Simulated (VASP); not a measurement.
# EuZnSi (P6_3/mmc) in VASP: single point with r2SCAN+U

Aim: the single point of EuZnSi with r2SCAN+U.

Everything below comes from runs of VASP 6.6.1. Logs are shortened: lines on timing, memory, paths and dates and some standing lists are left out, and cuts for length are marked.

## 1. The cell of the first run

The structure is hexagonal, space group P6_3/mmc (No. 194). Conventional cell: a = 4.302 Å, b = 4.302 Å, c = 8.616 Å, α = 90.00°, β = 90.00°, γ = 120.00°. Within 3.3 Å of Zn (site symmetry -6m2) lie 3 Si at 2.48 Å and 6 Eu at 3.29 Å. Within 3.3 Å of Si (site symmetry -6m2) lie 3 Zn at 2.48 Å and 6 Eu at 3.29 Å. Within 4.4 Å of Eu (site symmetry -3m) lie 6 Zn at 3.29 Å and 6 Si at 3.29 Å and 8 Eu at 4.30 to 4.31 Å.

## 2. Single point, r2SCAN+U, collinear spin, antiferromagnetic start

File POSCAR:

```
EuZnSi
1.0
    4.3019994400      0.0000000000      0.0000000000
   -2.1509997200      3.7256408000      0.0000000000
    0.0000000000      0.0000000000      8.6160000000
Zn Si Eu
2 2 2
Direct
    0.3333333300      0.6666666700      0.2500000000
    0.6666666700      0.3333333300      0.7500000000
    0.3333333300      0.6666666700      0.7500000000
    0.6666666700      0.3333333300      0.2500000000
    0.0000000000      0.0000000000      0.0000000000
    0.0000000000      0.0000000000      0.5000000000
```

File INCAR.step1:

```
SYSTEM = EuZnSi
  PREC = Accurate
  ENCUT = 520
  ISMEAR = -1
  SIGMA = 0.1
  LREAL = .FALSE.
  LASPH = .TRUE.
  NELM = 150
  ISPIN = 2
  MAGMOM = 0 0 0 0 4.55 -4.55
  LMAXMIX = 6
  LDAU = .TRUE.
  LDAUTYPE = 2
  LDAUL = -1 -1 3
  LDAUU = 0 0 2.7
  LDAUJ = 0 0 0
  NBANDS = 46
  GGA = PE
  ALGO = Normal
  EDIFF = 1E-4
  LWAVE = .TRUE.
  LCHARG = .FALSE.
```

File INCAR.step2:

```
SYSTEM = EuZnSi
  PREC = Accurate
  ENCUT = 520
  EDIFF = 1E-7
  ISMEAR = -1
  SIGMA = 0.1
  LREAL = .FALSE.
  LASPH = .TRUE.
  NELM = 150
  ALGO = Normal
  ISIF = 2
  LWAVE = .FALSE.
  LCHARG = .FALSE.
  ISPIN = 2
  MAGMOM = 0 0 0 0 4.55 -4.55
  LORBIT = 11
  LMAXMIX = 6
  LDAU = .TRUE.
  LDAUTYPE = 2
  LDAUL = -1 -1 3
  LDAUU = 0 0 2.7
  LDAUJ = 0 0 0
  LDAUPRINT = 1
  METAGGA = R2SCAN
  LMIXTAU = .TRUE.
  NBANDS = 46
  ISTART = 1
```

File KPOINTS:

```
Automatic mesh
0
G
  6 6 3
  0 0 0
```

Potentials or basis: VASP PAW PBE potentials, release 64 (Zn, Si, Eu).

On the command line:

```console
> cat potpaw_PBE.64/Zn/POTCAR potpaw_PBE.64/Si/POTCAR potpaw_PBE.64/Eu/POTCAR > POTCAR
> cp INCAR.step1 INCAR
> mpirun -np 1 vasp_std > vasp.out
> cp INCAR.step2 INCAR
> mpirun -np 1 vasp_std > vasp.out
```

OUTCAR:

```text
SYSTEM = EuZnSi
   PREC = Accurate
   ENCUT = 520
   EDIFF = 1E-7
   ISMEAR = -1
   LREAL = .FALSE.
   LASPH = .TRUE.
   NELM = 150
   ISIF = 2
   ISPIN = 2
   LORBIT = 11
   METAGGA = R2SCAN
   ISTART = 1

 ion  position               nearest neighbor table
   1  0.333  0.667  0.250-   4 2.48   4 2.48   4 2.48   6 3.29   5 3.29   6 3.29   5 3.29   6 3.29
                             5 3.29
   2  0.667  0.333  0.750-   3 2.48   3 2.48   3 2.48   6 3.29   5 3.29   5 3.29   6 3.29   5 3.29
                             6 3.29
   3  0.333  0.667  0.750-   2 2.48   2 2.48   2 2.48   6 3.29   5 3.29   6 3.29   5 3.29   6 3.29
                             5 3.29
   4  0.667  0.333  0.250-   1 2.48   1 2.48   1 2.48   6 3.29   5 3.29   5 3.29   6 3.29   5 3.29
                             6 3.29
   5  0.000  0.000  0.000-   1 3.29   2 3.29   3 3.29   4 3.29   1 3.29   3 3.29   2 3.29   4 3.29
                             2 3.29   4 3.29   1 3.29   3 3.29
   6  0.000  0.000  0.500-   1 3.29   2 3.29   3 3.29   4 3.29   1 3.29   3 3.29   2 3.29   4 3.29
                             2 3.29   4 3.29   1 3.29   3 3.29

  LATTYP: Found a hexagonal cell.
 ALAT       =     4.3019994400
 C/A-ratio  =     2.0027896610

  Lattice vectors:

 A1 = (   4.3019994400,   0.0000000000,   0.0000000000)
 A2 = (  -2.1509997200,   3.7256408000,   0.0000000000)
 A3 = (   0.0000000000,   0.0000000000,   8.6160000000)

Analysis of symmetry for initial positions (statically):
=====================================================================
 Subroutine PRICEL returns:
 Original cell was already a primitive cell.

 Routine SETGRP: Setting up the symmetry group for a
 hexagonal supercell.

 Subroutine GETGRP returns: Found 24 space group operations
 (whereof 12 operations were pure point group operations)
 out of a pool of 24 trial point group operations.

The static configuration has the point symmetry D_3d.
 The point group associated with its full space group is D_6h.

Analysis of symmetry for dynamics (positions and initial velocities):
=====================================================================
 Subroutine PRICEL returns:
 Original cell was already a primitive cell.

 Routine SETGRP: Setting up the symmetry group for a
 hexagonal supercell.

 Subroutine GETGRP returns: Found 24 space group operations
 (whereof 12 operations were pure point group operations)
 out of a pool of 24 trial point group operations.

The dynamic configuration has the point symmetry D_3d.
 The point group associated with its full space group is D_6h.

Analysis of structural, dynamic, and magnetic symmetry:
=====================================================================
 Subroutine PRICEL returns:
 Original cell was already a primitive cell.

 Routine SETGRP: Setting up the symmetry group for a
 hexagonal supercell.

 Subroutine GETGRP returns: Found 24 space group operations
 (whereof 12 operations were pure point group operations)
 out of a pool of 24 trial point group operations.

The overall configuration has the point symmetry D_3d.
 The point group associated with its full space group is D_6h.

 Subroutine INISYM returns: Found 24 space group operations
 (whereof 12 operations are pure point group operations),
[... 175 lines left out ...]
  o =  0.9688  v = -0.0000 -0.4324 -0.0000  0.0000  0.9017  0.0000  0.0000  0.0000  0.0000  0.0000  0.0000  0.0000  0.0000  0.0000      0.0000  0.0000  0.0000  0.0000  0.0000  0.0000  0.0000  0.0000  0.0000  0.0000  0.0000  0.0000  0.0000  0.0000
  o =  0.9737  v =  0.0000  0.0000 -0.0000 -0.0000 -0.0000  0.0000  1.0000  0.0000  0.0000  0.0000  0.0000  0.0000  0.0000  0.0000      0.0000  0.0000  0.0000  0.0000  0.0000  0.0000  0.0000  0.0000  0.0000  0.0000  0.0000  0.0000  0.0000  0.0000

atom =   6  type =  3  l = 3

 onsite density matrix

spin component  1

  0.0005 -0.0000 -0.0000  0.0004  0.0000 -0.0000  0.0000
 -0.0000  0.0015 -0.0000 -0.0000 -0.0001  0.0000  0.0000
 -0.0000 -0.0000  0.0010 -0.0000 -0.0000 -0.0001 -0.0000
  0.0004 -0.0000 -0.0000  0.0009  0.0000 -0.0000  0.0000
  0.0000 -0.0001 -0.0000  0.0000  0.0010 -0.0000 -0.0000
 -0.0000  0.0000 -0.0001 -0.0000 -0.0000  0.0015 -0.0000
  0.0000  0.0000 -0.0000  0.0000 -0.0000 -0.0000  0.0005

spin component  2

  0.9541 -0.0000 -0.0000  0.0040 -0.0000 -0.0000 -0.0000
 -0.0000  0.9533  0.0000  0.0000  0.0075  0.0000 -0.0000
 -0.0000  0.0000  0.9652 -0.0000  0.0000  0.0075  0.0000
  0.0040  0.0000 -0.0000  0.9645 -0.0000 -0.0000  0.0000
 -0.0000  0.0075  0.0000 -0.0000  0.9652  0.0000 -0.0000
 -0.0000  0.0000  0.0075 -0.0000  0.0000  0.9533  0.0000
 -0.0000 -0.0000  0.0000  0.0000 -0.0000  0.0000  0.9737

 occupancies and eigenvectors

  o =  0.0003  v =  0.8535  0.0000  0.0000 -0.5211 -0.0000 -0.0000  0.0000  0.0000  0.0000  0.0000  0.0000  0.0000  0.0000  0.0000      0.0000  0.0000  0.0000  0.0000  0.0000  0.0000  0.0000  0.0000  0.0000  0.0000  0.0000  0.0000  0.0000  0.0000
  o =  0.0005  v =  0.0000 -0.0000 -0.0000  0.0000 -0.0000 -0.0000 -1.0000  0.0000  0.0000  0.0000  0.0000  0.0000  0.0000  0.0000      0.0000  0.0000  0.0000  0.0000  0.0000  0.0000  0.0000  0.0000  0.0000  0.0000  0.0000  0.0000  0.0000  0.0000
  o =  0.0010  v =  0.0000  0.0000  0.9943  0.0000  0.0000  0.1065 -0.0000  0.0000  0.0000  0.0000  0.0000  0.0000  0.0000  0.0000      0.0000  0.0000  0.0000  0.0000  0.0000  0.0000  0.0000  0.0000  0.0000  0.0000  0.0000  0.0000  0.0000  0.0000
  o =  0.0010  v =  0.0000 -0.1065  0.0000  0.0000 -0.9943  0.0000  0.0000  0.0000  0.0000  0.0000  0.0000  0.0000  0.0000  0.0000      0.0000  0.0000  0.0000  0.0000  0.0000  0.0000  0.0000  0.0000  0.0000  0.0000  0.0000  0.0000  0.0000  0.0000
  o =  0.0011  v =  0.5211  0.0000 -0.0000  0.8535  0.0000  0.0000  0.0000  0.0000  0.0000  0.0000  0.0000  0.0000  0.0000  0.0000      0.0000  0.0000  0.0000  0.0000  0.0000  0.0000  0.0000  0.0000  0.0000  0.0000  0.0000  0.0000  0.0000  0.0000
  o =  0.0015  v =  0.0000 -0.0000  0.1065  0.0000  0.0000 -0.9943 -0.0000  0.0000  0.0000  0.0000  0.0000  0.0000  0.0000  0.0000      0.0000  0.0000  0.0000  0.0000  0.0000  0.0000  0.0000  0.0000  0.0000  0.0000  0.0000  0.0000  0.0000  0.0000
  o =  0.0015  v =  0.0000 -0.9943 -0.0000 -0.0000  0.1065  0.0000 -0.0000  0.0000  0.0000  0.0000  0.0000  0.0000  0.0000  0.0000      0.0000  0.0000  0.0000  0.0000  0.0000  0.0000  0.0000  0.0000  0.0000  0.0000  0.0000  0.0000  0.0000  0.0000
  o =  0.9497  v =  0.0000  0.0000  0.0000  0.0000  0.0000  0.0000  0.0000  0.0000  0.0000  0.4324 -0.0000 -0.0000 -0.9017 -0.0000      0.0000  0.0000  0.0000  0.0000  0.0000  0.0000  0.0000  0.0000  0.0000  0.0000  0.0000  0.0000  0.0000  0.0000
  o =  0.9497  v =  0.0000  0.0000  0.0000  0.0000  0.0000  0.0000  0.0000 -0.0000  0.9017 -0.0000  0.0000 -0.4324  0.0000 -0.0000      0.0000  0.0000  0.0000  0.0000  0.0000  0.0000  0.0000  0.0000  0.0000  0.0000  0.0000  0.0000  0.0000  0.0000
  o =  0.9527  v =  0.0000  0.0000  0.0000  0.0000  0.0000  0.0000  0.0000  0.9465  0.0000 -0.0000 -0.3227 -0.0000  0.0000  0.0000      0.0000  0.0000  0.0000  0.0000  0.0000  0.0000  0.0000  0.0000  0.0000  0.0000  0.0000  0.0000  0.0000  0.0000
  o =  0.9658  v =  0.0000  0.0000  0.0000  0.0000  0.0000  0.0000  0.0000  0.3227  0.0000  0.0000  0.9465  0.0000  0.0000  0.0000      0.0000  0.0000  0.0000  0.0000  0.0000  0.0000  0.0000  0.0000  0.0000  0.0000  0.0000  0.0000  0.0000  0.0000
  o =  0.9688  v =  0.0000  0.0000  0.0000  0.0000  0.0000  0.0000  0.0000 -0.0000  0.0000  0.9017 -0.0000  0.0000  0.4324  0.0000      0.0000  0.0000  0.0000  0.0000  0.0000  0.0000  0.0000  0.0000  0.0000  0.0000  0.0000  0.0000  0.0000  0.0000
  o =  0.9688  v =  0.0000  0.0000  0.0000  0.0000  0.0000  0.0000  0.0000  0.0000 -0.4324  0.0000  0.0000 -0.9017  0.0000 -0.0000      0.0000  0.0000  0.0000  0.0000  0.0000  0.0000  0.0000  0.0000  0.0000  0.0000  0.0000  0.0000  0.0000  0.0000
  o =  0.9737  v =  0.0000  0.0000  0.0000  0.0000  0.0000  0.0000  0.0000 -0.0000 -0.0000  0.0000  0.0000 -0.0000  0.0000  1.0000      0.0000  0.0000  0.0000  0.0000  0.0000  0.0000  0.0000  0.0000  0.0000  0.0000  0.0000  0.0000  0.0000  0.0000

 number of electron      66.0000004 magnetization       0.0000000

 Free energy of the ion-electron system (eV)
  ---------------------------------------------------
  ext. energy  EPLUGINS =         0.00000000
  ---------------------------------------------------
  free energy    TOTEN  =      -117.33602798 eV

  energy without entropy =     -117.24512179  energy(sigma->0) =     -117.29057489

 E-fermi :   3.5318     XC(G=0): -10.6344

 val. band max:        3.4774350876   @ k =   0.5000   0.0000   0.3333
 cond. band min:       3.5609960696   @ k =   0.5000   0.0000   0.0000
 fundamental gap:      0.0835609820
 Fermi energy:         3.5318104794

 spin component 1

 k-point     1 :       0.0000    0.0000    0.0000
  band No.  band energies     occupation
      1     -38.5821      1.00000
      2     -34.8937      1.00000
      3     -16.8835      1.00000
      4     -16.7630      1.00000
      5     -16.7630      1.00000
      6     -14.3570      1.00000
[... 661 lines left out ...]
     44       9.0160      0.00000
     45       9.7465      0.00000
 Fermi energy:         3.5318104794

 spin component 2

 k-point     1 :       0.0000    0.0000    0.0000
  band No.  band energies     occupation
      1     -38.5821      1.00000
      2     -34.8937      1.00000
      3     -16.8835      1.00000
      4     -16.7630      1.00000
      5     -16.7630      1.00000
      6     -14.3570      1.00000
[... 661 lines left out ...]
     44       9.0160      0.00000
     45       9.7465      0.00000
 [bands above 45 left out]

------------------------ aborting loop because EDIFF is reached ----------------------------------------

  FORCE on cell =-STRESS in cart. coord.  units (eV):
  Direction    XX          YY          ZZ          XY          YZ          ZX
  --------------------------------------------------------------------------------------
  -------------------------------------------------------------------------------------
  Total       -1.9919812     -1.9919812      0.0277108      0.0000000      0.0000000      0.0000000
  in kB      -23.1110034    -23.1110034      0.3215014      0.0000000      0.0000000      0.0000000
  external PRESSURE =     -15.3001685 kB  Pullay stress =       0.0000000 kB

 VOLUME and BASIS-vectors are now :
 -----------------------------------------------------------------------------
  energy-cutoff  :      520.00
  volume of cell :      138.09
      direct lattice vectors                 reciprocal lattice vectors
     4.301999440  0.000000000  0.000000000     0.232450054  0.134205101  0.000000000
    -2.150999720  3.725640800  0.000000000     0.000000000  0.268410202  0.000000000
     0.000000000  0.000000000  8.616000000     0.000000000  0.000000000  0.116063138

 POSITION                                       TOTAL-FORCE (eV/Angst)
 -----------------------------------------------------------------------------------
     -0.00000      2.48376      2.15400         0.000000     -0.000000      0.000000
      2.15100      1.24188      6.46200        -0.000000      0.000000      0.000000
     -0.00000      2.48376      6.46200         0.000000     -0.000000      0.000000
      2.15100      1.24188      2.15400        -0.000000      0.000000      0.000000
      0.00000      0.00000      0.00000         0.000000      0.000000      0.000000
      0.00000      0.00000      4.30800         0.000000      0.000000      0.000000
 -----------------------------------------------------------------------------------
    total drift:                               -0.000014      0.000008      0.000000

  FREE ENERGIE OF THE ION-ELECTRON SYSTEM (eV)
  ---------------------------------------------------
  free  energy   TOTEN  =      -117.3360279779 eV

  energy  without entropy=     -117.2451217947  energy(sigma->0) =     -117.29057489

 total charge

# of ion       s       p       d       f       tot
--------------------------------------------------
    1        0.632   0.515   9.708   0.000  10.854
    2        0.632   0.515   9.708   0.000  10.854
    3        0.748   0.923   0.000   0.000   1.671
    4        0.748   0.923   0.000   0.000   1.671
    5        2.042   5.810   0.273   6.729  14.854
    6        2.042   5.810   0.273   6.729  14.854
--------------------------------------------------
tot          6.843  14.496  19.962  13.458  54.759

 magnetization (x)

# of ion       s       p       d       f       tot
--------------------------------------------------
    1        0.000   0.000   0.000   0.000   0.000
    2        0.000   0.000   0.000   0.000   0.000
    3        0.000   0.000   0.000   0.000   0.000
    4        0.000   0.000   0.000   0.000   0.000
    5       -0.023  -0.190   0.069   6.716   6.573
    6        0.023   0.190  -0.069  -6.716  -6.573
--------------------------------------------------
tot          0.000   0.000   0.000   0.000   0.000
```

It took 29 min on 1 thread of Intel Xeon 8259CL, shared host; peak memory 0.43 GiB.

What came out:

* Free energy: -117.3360 eV
* Pressure: -1.5 GPa
* Band gap on the k mesh: zero (filled and empty bands overlap)
* Net moment: 0.00 μB per cell
* Site moments: Zn +0.00; Si +0.00; Eu +6.57, -6.57 μB
* Valence electrons inside the program's atomic spheres: Zn 10.85; Si 1.67; Eu 14.85

Levels at points of the mesh, in eV from the Fermi level:
Spin up:
| k point | band 29 | band 30 | band 31 | band 32 | band 33 | band 34 | band 35 | band 36 | band 37 | band 38 |
| --- | --- | --- | --- | --- | --- | --- | --- | --- | --- | --- |
| (0.00, 0.00, 0.00) | -0.60 | -0.59 | -0.11 | 0.55 | 0.55 | 0.63 | 1.58 | 1.59 | 1.59 | 2.21 |
| (0.50, 0.00, 0.00) | -0.59 | -0.55 | -0.55 | -0.47 | -0.38 | -0.14 | 0.03 | 2.50 | 3.34 | 3.77 |
Spin down:
```
           k point  band 30  band 31  band 32  band 33  band 34  band 35  band 36  band 37
(0.00, 0.00, 0.00)    -0.59    -0.11     0.55     0.55     0.63     1.58     1.59     1.59
(0.50, 0.00, 0.00)    -0.55    -0.55    -0.47    -0.38    -0.14     0.03     2.50     3.34
```

Eigenvalues of the final occupation matrices:
| site | spin | trace | eigenvalues |
| --- | --- | --- | --- |
| site 5 f | 1 | 6.73 | 0.95 0.95 0.95 0.97 0.97 0.97 0.97 |
| site 5 f | 2 | 0.01 | 0.00 0.00 0.00 0.00 0.00 0.00 0.00 |
| site 6 f | 1 | 0.01 | 0.00 0.00 0.00 0.00 0.00 0.00 0.00 |
| site 6 f | 2 | 6.73 | 0.95 0.95 0.95 0.97 0.97 0.97 0.97 |

Caveat: the antiferromagnetic order is the one typed at the start, and another may lie lower; the PAW data sets were made with another functional, which shifts forces and pressure a little; spin-orbit coupling is left out, which moves the levels of the heavy elements. The state reached can hang on the start; a lower one may exist.

The gap in the log of VASP goes by the Fermi energy; the results here count the filled bands.